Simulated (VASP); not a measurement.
# Ca2Ge (strained database structure): a PBE single-point calculation in VASP

INCAR

```
NBANDS = 24
LASPH = .TRUE.
LREAL = .FALSE.
ENCUT = 520
SIGMA = 0.02
NSW = 0
NELM = 120
LCHARG = .FALSE.
EDIFF = 1E-7
GGA = PE
LWAVE = .FALSE.
ISMEAR = -1
IBRION = -1
PREC = Accurate
ISIF = 2
```

KPOINTS

```
KPOINTS created by Atomic Simulation Environment
0
Gamma
6 6 6
0 0 0
```

KPOINTS_OPT

```
special points
7
Reciprocal
0.0000000000 0.0000000000 0.0000000000 1
0.5000000000 0.0000000000 0.5000000000 1
0.6250000000 0.2500000000 0.6250000000 1
0.3750000000 0.3750000000 0.7500000000 1
0.5000000000 0.5000000000 0.5000000000 1
0.5000000000 0.2500000000 0.7500000000 1
0.0000000000 0.5000000000 0.5000000000 1
```

POSCAR

```
Ca Ge
 1.0000000000000000
     0.0000000000000000    3.7162372344999999    3.5520666498000000
     3.7162372344999999    0.0000000000000000    3.5520666498000000
     3.7162372344999999    3.7162372344999999    0.0000000000000000
 Ca  Ge
   2   1
Cartesian
  5.5743558517500000  5.5743558517500000  5.3280999746999989
  1.8581186172499999  1.8581186172499999  1.7760333249000000
  0.0000000000000000  0.0000000000000000  0.0000000000000000
```

VASP ran with the recommended PBE PAW datasets (34 valence electrons in the cell).

Command

```
mpirun -np 1 vasp_std
```

OSZICAR

```
N       E                     dE             d eps       ncg     rms          rms(c)
DAV:   1     0.327740040278E+03    0.32774E+03   -0.17195E+04  1608   0.217E+03
DAV:   2     0.287604871442E+02   -0.29898E+03   -0.29177E+03  1456   0.652E+02
DAV:   3    -0.643063415726E+01   -0.35191E+02   -0.34966E+02  1984   0.146E+02
DAV:   4    -0.106280448256E+02   -0.41974E+01   -0.41834E+01  2688   0.401E+01
DAV:   5    -0.107118022669E+02   -0.83757E-01   -0.83744E-01  1944   0.540E+00    0.537E+00
DAV:   6    -0.102074321560E+02    0.50437E+00   -0.10820E+00  1912   0.458E+00    0.288E+00
DAV:   7    -0.101285885523E+02    0.78844E-01   -0.39556E-01  2016   0.342E+00    0.782E-01
DAV:   8    -0.101307511856E+02   -0.21626E-02   -0.56218E-02  2056   0.345E+00    0.160E-01
DAV:   9    -0.101310195224E+02   -0.26834E-03   -0.94634E-03  1960   0.106E+00    0.124E-01
DAV:  10    -0.101310530464E+02   -0.33524E-04   -0.18099E-03  2024   0.289E-01    0.284E-02
DAV:  11    -0.101310462195E+02    0.68269E-05   -0.24032E-04  1928   0.101E-01    0.106E-02
DAV:  12    -0.101310487367E+02   -0.25172E-05   -0.24950E-05  2104   0.450E-02    0.457E-03
DAV:  13    -0.101310496921E+02   -0.95537E-06   -0.54056E-06  2504   0.210E-02    0.353E-03
DAV:  14    -0.101310496793E+02    0.12721E-07   -0.30377E-07  1824   0.330E-03
   1 F= -.10131050E+02 E0= -.10131050E+02  d E =-.631865E-07
       N       E                     dE             ncg
DAV:   1     0.146066346984E+03   -0.75707E+04      384
DAV:   2    -0.188008983577E+04   -0.20262E+04      344
DAV:   3    -0.211841474723E+04   -0.23832E+03      552
DAV:   4    -0.213523518431E+04   -0.16820E+02      544
DAV:   5    -0.213585724494E+04   -0.62206E+00      528
DAV:   6    -0.213586472865E+04   -0.74837E-02      520
DAV:   7    -0.213586498820E+04   -0.25955E-03      496
DAV:   8    -0.213586499530E+04   -0.71033E-05      576
DAV:   9    -0.213586499543E+04   -0.12635E-06      392
DAV:  10    -0.213586499543E+04   -0.50859E-08      328
```

From OUTCAR

```
k-points           NKPTS =     30   k-points in BZ     NKDIM =     30   number of bands    NBANDS=     24

   NELECT =      34.0000    total number of electrons

   dimension x,y,z NGX =    40 NGY =   40 NGZ =   40
   dimension x,y,z NGXF=    80 NGYF=   80 NGZF=   80

  energy-cutoff  :      520.00
  volume of cell :       98.11
      direct lattice vectors                 reciprocal lattice vectors
     0.000000000  3.716237234  3.552066650    -0.134544694  0.134544694  0.140763124
     3.716237234  0.000000000  3.552066650     0.134544694 -0.134544694  0.140763124
     3.716237234  3.716237234  0.000000000     0.134544694  0.134544694 -0.140763124

 k-points in reciprocal lattice and weights: KPOINTS created by Atomic Simulation Env
   0.00000000  0.00000000  0.00000000       0.005
   0.16666667  0.00000000  0.00000000       0.037
   0.33333333 -0.00000000  0.00000000       0.037
   0.50000000  0.00000000  0.00000000       0.019
   0.16666667  0.16666667  0.00000000       0.009
   0.33333333  0.16666667  0.00000000       0.037
   0.50000000  0.16666667  0.00000000       0.037
  -0.33333333  0.16666667  0.00000000       0.037
   ...

 E-fermi :   2.2867

 k-point     1 :       0.0000    0.0000    0.0000
  band No.  band energies     occupation
      1     -38.8984      2.00000
      2     -38.8643      2.00000
      3     -20.6635      2.00000
      4     -20.6615      2.00000
      5     -20.6615      2.00000
      6     -20.6408      2.00000
      7     -20.6407      2.00000
      8     -19.9849      2.00000
      9     -19.9106      2.00000
     10     -19.9106      2.00000
     11     -19.8361      2.00000
     12     -19.8352      2.00000
     13     -19.8352      2.00000
     14      -5.1995      2.00000
     15       1.5991      2.00000
     16       1.5991      2.00000
     17       1.7397      2.00000
     18       3.0046      0.00000
     19       3.8484      0.00000
     20       3.8933      0.00000
     21       6.6763      0.00000
     22       6.8123      0.00000
     23       6.8123      0.00000
     24       7.2836      0.00000

 k-point     2 :       0.1667    0.0000    0.0000
  band No.  band energies     occupation
      1     -38.8960      2.00000
      2     -38.8666      2.00000
      3     -20.6620      2.00000
      4     -20.6607      2.00000
      5     -20.6589      2.00000
      6     -20.6409      2.00000
      7     -20.6408      2.00000
      8     -19.9779      2.00000
      9     -19.9095      2.00000
     10     -19.9066      2.00000
     11     -19.8475      2.00000
     12     -19.8414      2.00000
     13     -19.8409      2.00000
     14      -5.0838      2.00000
     15       0.9895      2.00000
     16       1.6560      2.00000
     17       1.7689      2.00000
     18       3.8148      0.00000
     19       3.9104      0.00000
     20       4.1063      0.00000
     21       5.9589      0.00000
     22       6.2852      0.00000
     23       6.3212      0.00000
     24       6.5627      0.00000

 k-point     3 :       0.3333   -0.0000    0.0000
  band No.  band energies     occupation
      1     -38.8897      2.00000
      2     -38.8727      2.00000
      3     -20.6599      2.00000
      4     -20.6590      2.00000
      5     -20.6533      2.00000
      6     -20.6410      2.00000
      7     -20.6408      2.00000
      8     -19.9560      2.00000
      9     -19.9017      2.00000
     10     -19.8951      2.00000
     11     -19.8781      2.00000
     12     -19.8590      2.00000
     13     -19.8558      2.00000
     14      -4.8325      2.00000
     15       0.3126      2.00000
     16       1.7682      2.00000
     17       1.9196      2.00000
     18       4.1174      0.00000
     19       4.1582      0.00000
     20       4.6043      0.00000
     21       5.3000      0.00000
     22       5.7019      0.00000
     23       5.8021      0.00000
     24       6.0828      0.00000

 k-point     4 :       0.5000    0.0000    0.0000
  band No.  band energies     occupation
      1     -38.8812      2.00000
      2     -38.8811      2.00000
      3     -20.6589      2.00000
      4     -20.6583      2.00000
      5     -20.6506      2.00000
      6     -20.6411      2.00000
      7     -20.6408      2.00000
      8     -19.9219      2.00000
      9     -19.9183      2.00000
     10     -19.8832      2.00000
     11     -19.8822      2.00000
     12     -19.8804      2.00000
     13     -19.8704      2.00000
     14      -4.6947      2.00000
     15       0.0603      2.00000
     16       1.8231      2.00000
     17       1.9970      2.00000
     18       4.2742      0.00000
     19       4.3017      0.00000
     20       4.5490      0.00000
     21       4.8726      0.00000
     22       5.5374      0.00000
     23       5.5748      0.00000
     24       5.6605      0.00000

 k-point     5 :       0.1667    0.1667    0.0000
  band No.  band energies     occupation
      1     -38.8943      2.00000
      2     -38.8683      2.00000
      3     -20.6600      2.00000
      4     -20.6600      2.00000
      5     -20.6597      2.00000
      6     -20.6413      2.00000
      7     -20.6406      2.00000
      8     -19.9435      2.00000
      9     -19.9203      2.00000
     10     -19.9203      2.00000
     11     -19.8866      2.00000
     12     -19.8287      2.00000
     13     -19.8287      2.00000
     14      -5.0393      2.00000
     15       0.9334      2.00000
     16       1.6593      2.00000
     17       1.6593      2.00000
     18       3.7494      0.00000
     19       4.0087      0.00000
     20       4.4964      0.00000
     21       5.4987      0.00000
     22       6.1240      0.00000
     23       6.1240      0.00000
     24       6.9805      0.00000

 k-point     6 :       0.3333    0.1667    0.0000
  band No.  band energies     occupation
      1     -38.8890      2.00000
      2     -38.8734      2.00000
      3     -20.6587      2.00000
      4     -20.6584      2.00000
      5     -20.6548      2.00000
      6     -20.6416      2.00000
      7     -20.6406      2.00000
      8     -19.9347      2.00000
      9     -19.9246      2.00000
     10     -19.9228      2.00000
     11     -19.9027      2.00000
     12     -19.8314      2.00000
     13     -19.8296      2.00000
     14      -4.8309      2.00000
     15       0.4591      2.00000
     16       1.6815      2.00000
     17       1.7408      2.00000
     18       3.7463      0.00000
     19       4.2071      0.00000
     20       4.7656      0.00000
     21       5.4562      0.00000
     22       5.6737      0.00000
     23       5.7772      0.00000
     24       6.3789      0.00000

 k-point     7 :       0.5000    0.1667    0.0000
  band No.  band energies     occupation
      1     -38.8816      2.00000
      2     -38.8806      2.00000
      3     -20.6575      2.00000
      4     -20.6572      2.00000
      5     -20.6514      2.00000
      6     -20.6415      2.00000
      7     -20.6408      2.00000
      8     -19.9766      2.00000
      9     -19.9150      2.00000
     10     -19.9119      2.00000
     11     -19.8637      2.00000
     12     -19.8494      2.00000
     13     -19.8423      2.00000
     14      -4.6556      2.00000
     15       0.2359      2.00000
     16       1.5392      2.00000
     17       1.8149      2.00000
     18       3.6901      0.00000
     19       4.4410      0.00000
     20       4.5841      0.00000
     21       5.3304      0.00000
     22       5.3379      0.00000
     23       5.5291      0.00000
     24       6.0764      0.00000

 k-point     8 :      -0.3333    0.1667    0.0000
  band No.  band energies     occupation
      1     -38.8881      2.00000
      2     -38.8742      2.00000
      3     -20.6580      2.00000
      4     -20.6578      2.00000
      5     -20.6519      2.00000
      6     -20.6411      2.00000
      7     -20.6410      2.00000
      8     -20.0007      2.00000
      9     -19.8917      2.00000
     10     -19.8899      2.00000
     11     -19.8743      2.00000
     12     -19.8628      2.00000
     13     -19.8354      2.00000
     14      -4.7082      2.00000
     15       0.3097      2.00000
     16       1.5252      2.00000
     17       1.8125      2.00000
     18       3.7701      0.00000
     19       4.2939      0.00000
     20       4.7291      0.00000
     21       5.2099      0.00000
     22       5.2900      0.00000
     23       5.9476      0.00000
     24       6.0813      0.00000

 ...

  Total       -1.4837853     -1.4837853      0.2726619      0.0000000     -0.0000000     -0.0000000
  in kB      -24.2305725    -24.2305725      4.4526340      0.0000000     -0.0000000     -0.0000000
  external PRESSURE =     -14.6695036 kB  Pullay stress =       0.0000000 kB

 POSITION                                       TOTAL-FORCE (eV/Angst)
 -----------------------------------------------------------------------------------
      5.57436      5.57436      5.32810         0.000000      0.000000     -0.000000
      1.85812      1.85812      1.77603        -0.000000     -0.000000      0.000000
      0.00000      0.00000      0.00000         0.000000      0.000000      0.000000
 -----------------------------------------------------------------------------------
    total drift:                               -0.000000     -0.000000      0.000000

  FREE ENERGIE OF THE ION-ELECTRON SYSTEM (eV)
  ---------------------------------------------------
  free  energy   TOTEN  =       -10.1310496793 eV

  energy  without entropy=      -10.1310496162  energy(sigma->0) =      -10.13104965
```

The gap between bands v and c is 0.51 eV, the least direct gap is 0.51 eV and the pressure is -1.5 GPa.

Band v is the last that the valence electrons fill when counted band by band, and c is the next.

The run took about 79 s on one core of a shared host (Intel Xeon Platinum 8488C) and held 0.28 GiB at most.
